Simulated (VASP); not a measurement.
# Sn2Ru (I4/mcm) in VASP: single point with r2SCAN

Aim: the single point of Sn2Ru with r2SCAN.

Everything below comes from runs of VASP 6.6.1. Logs are shortened: lines on timing, memory, paths and dates and some standing lists are left out, and cuts for length are marked.

### 1 The cell of the first run

Symmetry: I4/mcm, No. 140, tetragonal system. The conventional cell has a = 6.513 Å, b = 6.513 Å, c = 5.877 Å, α = 90.00°, β = 90.00°, γ = 90.00°. Sn (site symmetry m2m) has 4 Ru at 2.84 Å and 11 Sn at 3.03 to 3.64 Å within 3.7 Å. Ru (site symmetry 422) has 8 Sn at 2.84 Å and 2 Ru at 2.94 Å within 3.7 Å.

### 2 Single point, r2SCAN

POSCAR

```
Sn2Ru
1.0
   -3.2565244300      3.2565244300      2.9383903700
    3.2565244300     -3.2565244300      2.9383903700
    3.2565244300      3.2565244300     -2.9383903700
Sn Ru
4 2
Direct
    0.6644805914      0.1644805914      0.8289611828
    0.1644805914      0.3355194086      0.5000000000
    0.3355194086      0.8355194086      0.1710388172
    0.8355194086      0.6644805914      0.5000000000
    0.2500000000      0.2500000000      0.0000000000
    0.7500000000      0.7500000000      0.0000000000
```

INCAR.step1

```
SYSTEM = Sn2Ru
  PREC = Accurate
  ENCUT = 520
  ISMEAR = -1
  SIGMA = 0.1
  LREAL = .FALSE.
  LASPH = .TRUE.
  NELM = 100
  NBANDS = 51
  GGA = PE
  ALGO = Normal
  EDIFF = 1E-4
  LWAVE = .TRUE.
  LCHARG = .FALSE.
```

INCAR.step2

```
SYSTEM = Sn2Ru
  PREC = Accurate
  ENCUT = 520
  EDIFF = 1E-6
  ISMEAR = -1
  SIGMA = 0.1
  LREAL = .FALSE.
  LASPH = .TRUE.
  NELM = 100
  ALGO = Normal
  ISIF = 2
  LWAVE = .FALSE.
  LCHARG = .TRUE.
  METAGGA = R2SCAN
  LMIXTAU = .TRUE.
  LELF = .TRUE.
  LVHAR = .TRUE.
  NBANDS = 51
  ISTART = 1
```

KPOINTS

```
Automatic mesh
0
G
  8 8 8
  0 0 0
```

Potentials or basis: VASP PAW PBE potentials, release 64 (Sn_d, Ru_pv).

Command:

```sh
$ cat potpaw_PBE.64/Sn_d/POTCAR potpaw_PBE.64/Ru_pv/POTCAR > POTCAR
$ cp INCAR.step1 INCAR
$ mpirun -np 1 vasp_std > vasp.out
$ cp INCAR.step2 INCAR
$ mpirun -np 1 vasp_std > vasp.out
```

OUTCAR:

```text
SYSTEM = Sn2Ru
   PREC = Accurate
   ENCUT = 520
   EDIFF = 1E-6
   ISMEAR = -1
   LREAL = .FALSE.
   LASPH = .TRUE.
   NELM = 100
   ISIF = 2
   METAGGA = R2SCAN
   ISTART = 1

 ion  position               nearest neighbor table
   1  0.664  0.164  0.829-   5 2.84   6 2.84   5 2.84   6 2.84   3 3.03   3 3.33   3 3.33   2 3.44
                             4 3.44   4 3.44   2 3.44   4 3.64   2 3.64   2 3.64   4 3.64
   2  0.164  0.336  0.500-   6 2.84   5 2.84   5 2.84   6 2.84   4 3.03   4 3.33   4 3.33   3 3.44
                             1 3.44   3 3.44   1 3.44   3 3.64   1 3.64   1 3.64   3 3.64
   3  0.336  0.836  0.171-   5 2.84   6 2.84   5 2.84   6 2.84   1 3.03   1 3.33   1 3.33   2 3.44
                             4 3.44   4 3.44   2 3.44   4 3.64   2 3.64   2 3.64   4 3.64
   4  0.836  0.664  0.500-   5 2.84   6 2.84   6 2.84   5 2.84   2 3.03   2 3.33   2 3.33   1 3.44
                             1 3.44   3 3.44   3 3.44   3 3.64   1 3.64   1 3.64   3 3.64
   5  0.250  0.250  0.000-   1 2.84   3 2.84   4 2.84   2 2.84   3 2.84   2 2.84   4 2.84   1 2.84
                             6 2.94   6 2.94
   6  0.750  0.750  0.000-   1 2.84   3 2.84   3 2.84   2 2.84   4 2.84   4 2.84   1 2.84   2 2.84
                             5 2.94   5 2.94

  LATTYP: Found a body centered tetragonal cell.
 ALAT       =     6.5130488600
 C/A-ratio  =     0.9023087138

  Lattice vectors:

 A1 = (  -3.2565244300,   3.2565244300,   2.9383903700)
 A2 = (   3.2565244300,  -3.2565244300,   2.9383903700)
 A3 = (   3.2565244300,   3.2565244300,  -2.9383903700)

Analysis of symmetry for initial positions (statically):
=====================================================================
 Subroutine PRICEL returns:
 Original cell was already a primitive cell.

 Routine SETGRP: Setting up the symmetry group for a
 body centered tetragonal supercell.

 Subroutine GETGRP returns: Found 16 space group operations
 (whereof  8 operations were pure point group operations)
 out of a pool of 16 trial point group operations.

The static configuration has the point symmetry C_4h.
 The point group associated with its full space group is D_4h.

Analysis of symmetry for dynamics (positions and initial velocities):
=====================================================================
 Subroutine PRICEL returns:
 Original cell was already a primitive cell.

 Routine SETGRP: Setting up the symmetry group for a
 body centered tetragonal supercell.

 Subroutine GETGRP returns: Found 16 space group operations
 (whereof  8 operations were pure point group operations)
 out of a pool of 16 trial point group operations.

The dynamic configuration has the point symmetry C_4h.
 The point group associated with its full space group is D_4h.

 Subroutine INISYM returns: Found 16 space group operations
 (whereof  8 operations are pure point group operations),
 and found     1 'primitive' translations

----------------------------------------------------------------------------------------

                                     Primitive cell

  volume of cell :     124.6459

  direct lattice vectors                    reciprocal lattice vectors
    -3.256524430  3.256524430  2.938390370     0.000000000  0.153537924  0.170161189
     3.256524430 -3.256524430  2.938390370     0.153537924  0.000000000  0.170161189
     3.256524430  3.256524430 -2.938390370     0.153537924  0.153537924  0.000000000

  length of vectors
     5.462969952  5.462969952  5.462969952     0.229191458  0.229191458  0.217135414

  position of ions in fractional coordinates (direct lattice)
     0.664480591  0.164480591  0.828961183
     0.164480591  0.335519409  0.500000000
     0.335519409  0.835519409  0.171038817
     0.835519409  0.664480591  0.500000000
     0.250000000  0.250000000  0.000000000
     0.750000000  0.750000000  0.000000000

  ion indices of the primitive-cell ions
   primitive index   ion index
                 1           1
                 2           2
                 3           3
                 4           4
                 5           5
                 6           6

----------------------------------------------------------------------------------------

 KPOINTS: Automatic mesh

Automatic generation of k-mesh.
 Grid dimensions read from file:
 generate k-points for:    8    8    8

 Generating k-lattice:

  Cartesian coordinates                     Fractional coordinates (reciprocal lattice)
     0.000000000  0.019192240  0.021270149     0.125000000  0.000000000 -0.000000000
     0.019192240  0.000000000  0.021270149     0.000000000  0.125000000 -0.000000000
     0.019192240  0.019192240  0.000000000     0.000000000  0.000000000  0.125000000

  Length of vectors
     0.028648932  0.028648932  0.027141927

  Shift w.r.t. Gamma in fractional coordinates (k-lattice)
     0.000000000  0.000000000  0.000000000

 Subroutine IBZKPT returns following result:
 ===========================================

 Found     59 irreducible k-points:

 Following reciprocal coordinates:
            Coordinates               Weight
  0.000000  0.000000  0.000000      1.000000
  0.125000  0.000000 -0.000000      8.000000
  0.250000  0.000000 -0.000000      8.000000
  0.375000  0.000000 -0.000000      8.000000
  0.500000  0.000000 -0.000000      4.000000
  0.125000  0.125000 -0.000000      8.000000
[... 16 lines left out ...]
  0.250000  0.125000  0.125000     16.000000
  0.375000  0.125000  0.125000      8.000000
 [... further k-points ...]
   k-points           NKPTS =     59   k-points in BZ     NKDIM =     59   number of bands    NBANDS=     51
   number of dos      NEDOS =    301   number of ions     NIONS =      6
   total plane-waves  NPLWV =  74088
   dimension x,y,z NGX =    42 NGY =   42 NGZ =   42
   dimension x,y,z NGXF=    84 NGYF=   84 NGZF=   84
   ions per type =               4   2
   NGX,Y,Z   is equivalent  to a cutoff of  12.78, 12.78, 12.78 a.u.
   NGXF,Y,Z  is equivalent  to a cutoff of  25.56, 25.56, 25.56 a.u.
 SYSTEM =  Sn2Ru
   PREC   = accura    normal or accurate (medium, high low for compatibility)
   ISTART =      1    job   : 0-new  1-cont  2-samecut
   ICHARG =      0    charge: 1-file 2-atom 10-const
   ISPIN  =      1    spin polarized calculation?
   LNONCOLLINEAR =      F non collinear calculations
   LSORBIT =      F    spin-orbit coupling
   LASPH  =      T    aspherical Exc in radial PAW
   ENCUT  =  520.0 eV  38.22 Ry    6.18 a.u.  10.16 10.16 10.16*2*pi/ulx,y,z
   NELM   =    100;   NELMIN=  2; NELMDL=  0     # of ELM steps
   EDIFF  = 0.1E-05   stopping-criterion for ELM
   LREAL  =      F    real-space projection
   EDIFFG = 0.1E-04   stopping-criterion for IOM
   NSW    =      0    number of steps for IOM
   IBRION =     -1    ionic relax: 0-MD 1-quasi-New 2-CG
   NFREE  =      0    steps in history (QN), initial steepest desc. (CG)
   ISIF   =      2    stress and relaxation
   ISYM   =      2    0-nonsym 1-usesym 2-fastsym
   POTIM  = 0.5000    time-step for ionic-motion
   TEBEG  =    0.0;   TEEND  =   0.0 temperature during run
   PSTRESS=    0.0 pullay stress
   NELECT =      84.0000    total number of electrons
   NUPDOWN=      -1.0000    fix difference up-down
   EMIN   =  10.00;   EMAX   =-10.00  energy-range for DOS
   EFERMI =   0.00;   METHOD = LEGACY
   ISMEAR =    -1;   SIGMA  =   0.10  broadening in eV -4-tet -1-fermi 0-gaus
   EFERMI_NEDOS =   21; number of points for ismear=-14 and -15
   IALGO  =     38    algorithm
   IMIX   =      4    mixing-type and parameters
     AMIX     =   0.40;   BMIX     =  1.00
     AMIX_MAG =   1.60;   BMIX_MAG =  1.00
  volume/ion in A,a.u.               =      20.77       140.19
  Fermi-wavevector in a.u.,A,eV,Ry     =   1.435297  2.712319 28.029068  2.060078
  Thomas-Fermi vector in A             =   2.554611
   LORBIT       =      0    0 simple, 1 ext, 2 COOP (PROOUT), +10 PAW based schemes
   METAGGA = R2SCAN    functional components
   LHFCALC =     F    Hartree Fock is set to
   AEXX    =    0.0000 exact exchange contribution
   IVDW    =     0    specifies the selected vdW correction
   LEPSILON=     F    determine dielectric tensor
   LRPA    =     F    only Hartree local field effects (RPA)
 non-spin polarized calculation
  energy-cutoff  :      520.00
  volume of cell :      124.65
 maximum number of plane-waves:      3375
 NGX is ok and might be reduce to    42
   NGX = 21   NGY = 21   NGZ = 21

 number of electron      84.0000009 magnetization

 Free energy of the ion-electron system (eV)
  ---------------------------------------------------
  ext. energy  EPLUGINS =         0.00000000
  ---------------------------------------------------
  free energy    TOTEN  =      -150.29955473 eV

  energy without entropy =     -150.17154214  energy(sigma->0) =     -150.23554843

 E-fermi :   9.7045     XC(G=0): -12.5974

 val. band max:        9.6969878633   @ k =   0.2500   0.1250  -0.0000
 cond. band min:       9.7129349852   @ k =  -0.2500   0.3750   0.1250
 fundamental gap:      0.0159471219
 Fermi energy:         9.7045118485

 k-point     1 :       0.0000    0.0000    0.0000
  band No.  band energies     occupation
      1     -33.8678      2.00000
      2     -33.6581      2.00000
      3     -33.6581      2.00000
      4     -33.6316      2.00000
      5     -33.6316      2.00000
      6     -33.6150      2.00000
[... 43 lines left out ...]
     50      15.3563      0.00000
     51      15.3563      0.00000

 k-point     2 :       0.1250    0.0000   -0.0000
  band No.  band energies     occupation
      1     -33.8584      2.00000
      2     -33.6571      2.00000
      3     -33.6571      2.00000
      4     -33.6327      2.00000
      5     -33.6326      2.00000
      6     -33.6248      2.00000
[... 43 lines left out ...]
     50      14.6934      0.00000
     51      15.3656      0.00000

 k-point     3 :       0.2500    0.0000   -0.0000
  band No.  band energies     occupation
      1     -33.8315      2.00000
      2     -33.6544      2.00000
      3     -33.6544      2.00000
      4     -33.6527      2.00000
      5     -33.6357      2.00000
      6     -33.6356      2.00000
[... 1123 lines left out ...]
     50      14.2229      0.00000
     51      14.8472      0.00000

 k-point    24 :       0.3750    0.1250    0.1250
  band No.  band energies     occupation
      1     -33.7428      2.00000
      2     -33.7428      2.00000
      3     -33.6457      2.00000
      4     -33.6457      2.00000
      5     -33.6448      2.00000
      6     -33.6448      2.00000
[... 43 lines left out ...]
     50      13.8980      0.00000
     51      15.2130      0.00000

 [... further k-points ...]

------------------------ aborting loop because EDIFF is reached ----------------------------------------

  FORCE on cell =-STRESS in cart. coord.  units (eV):
  Direction    XX          YY          ZZ          XY          YZ          ZX
  --------------------------------------------------------------------------------------
  -------------------------------------------------------------------------------------
  Total       -5.0458130     -5.0458130     -4.9103869      0.0000000      0.0000000      0.0000000
  in kB      -64.8580022    -64.8580022    -63.1172585      0.0000000      0.0000000      0.0000000
  external PRESSURE =     -64.2777543 kB  Pullay stress =       0.0000000 kB

 VOLUME and BASIS-vectors are now :
 -----------------------------------------------------------------------------
  energy-cutoff  :      520.00
  volume of cell :      124.65
      direct lattice vectors                 reciprocal lattice vectors
    -3.256524430  3.256524430  2.938390370     0.000000000  0.153537924  0.170161189
     3.256524430 -3.256524430  2.938390370     0.153537924  0.000000000  0.170161189
     3.256524430  3.256524430 -2.938390370     0.153537924  0.153537924  0.000000000

 POSITION                                       TOTAL-FORCE (eV/Angst)
 -----------------------------------------------------------------------------------
      1.07127      4.32779      0.00000        -0.012254     -0.012254      0.000000
      2.18525      1.07127      0.00000         0.012254     -0.012254     -0.000000
      2.18525     -1.07127      2.93839         0.012254      0.012254     -0.000000
      1.07127      2.18525      2.93839        -0.012254      0.012254     -0.000000
      0.00000      0.00000      1.46920         0.000000     -0.000000     -0.000000
      0.00000      0.00000      4.40759         0.000000     -0.000000     -0.000000
 -----------------------------------------------------------------------------------
    total drift:                               -0.000000     -0.000000      0.000000

  FREE ENERGIE OF THE ION-ELECTRON SYSTEM (eV)
  ---------------------------------------------------
  free  energy   TOTEN  =      -150.2995547281 eV

  energy  without entropy=     -150.1715421368  energy(sigma->0) =     -150.23554843
```

Wall time 28 min (1 thread of Intel Xeon 6975P-C (Granite Rapids), shared host); peak memory 0.47 GiB.

What came out:

| Quantity | Value |
| --- | --- |
| Free energy | -150.2996 eV |
| Pressure | -6.4 GPa |
| Largest force | 0.017 eV/Å |
| Band gap on the k mesh | zero (bands 42 and 43 overlap by 0.89 eV) |

Forces in eV/Å, atoms in the order of the input:
```
Sn  -0.012 -0.012  0.000
Sn   0.012 -0.012  0.000
Sn   0.012  0.012  0.000
Sn  -0.012  0.012  0.000
Ru   0.000  0.000  0.000
Ru   0.000  0.000  0.000
```

Caveat: the cell stands under tension; the PAW data sets were made with another functional, which shifts forces and pressure a little; spin-orbit coupling is left out, which moves the levels of the heavy elements.
